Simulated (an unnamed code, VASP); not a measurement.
**YSe: VASP beside the unnamed code**

```
CELL_PARAMETERS angstrom
0.00000 2.93139 2.93139
2.93139 0.00000 2.93139
2.93139 2.93139 0.00000
ATOMIC_POSITIONS crystal
Y 0.00000 0.00000 0.00000
Se 0.50000 0.50000 0.50000
```

Change from the starting cell: volume scaled by 1.06, crystal datasets.

Alike in both runs: task electric field gradients; functional PBE; k mesh 7 × 7 × 7; occupations fermi-dirac, width 0.03 eV; no spin polarisation.

|  | VASP | unnamed code |
| --- | --- | --- |
| version | VASP 6.6.1 | unnamed code |
| potentials or method | VASP PAW PBE potentials, release 64 (Y_sv, Se), cutoff 520 eV | all-electron PAW with datasets made for the crystal, scalar-relativistic |

|  | VASP | unnamed code | unnamed code less VASP |
| --- | --- | --- | --- |
| pressure (GPa) | -3.3 | -3.3 | -0.02 |
| Vzz of the field gradient on the site that differs most (V/Å²) | 0.0 | 0.0 | 0.00 |

The unnamed code ran all-electron here, so the differences hold the error of VASP's frozen core and of both bases. The unnamed code warned: «gradients_without_spin_orbit».
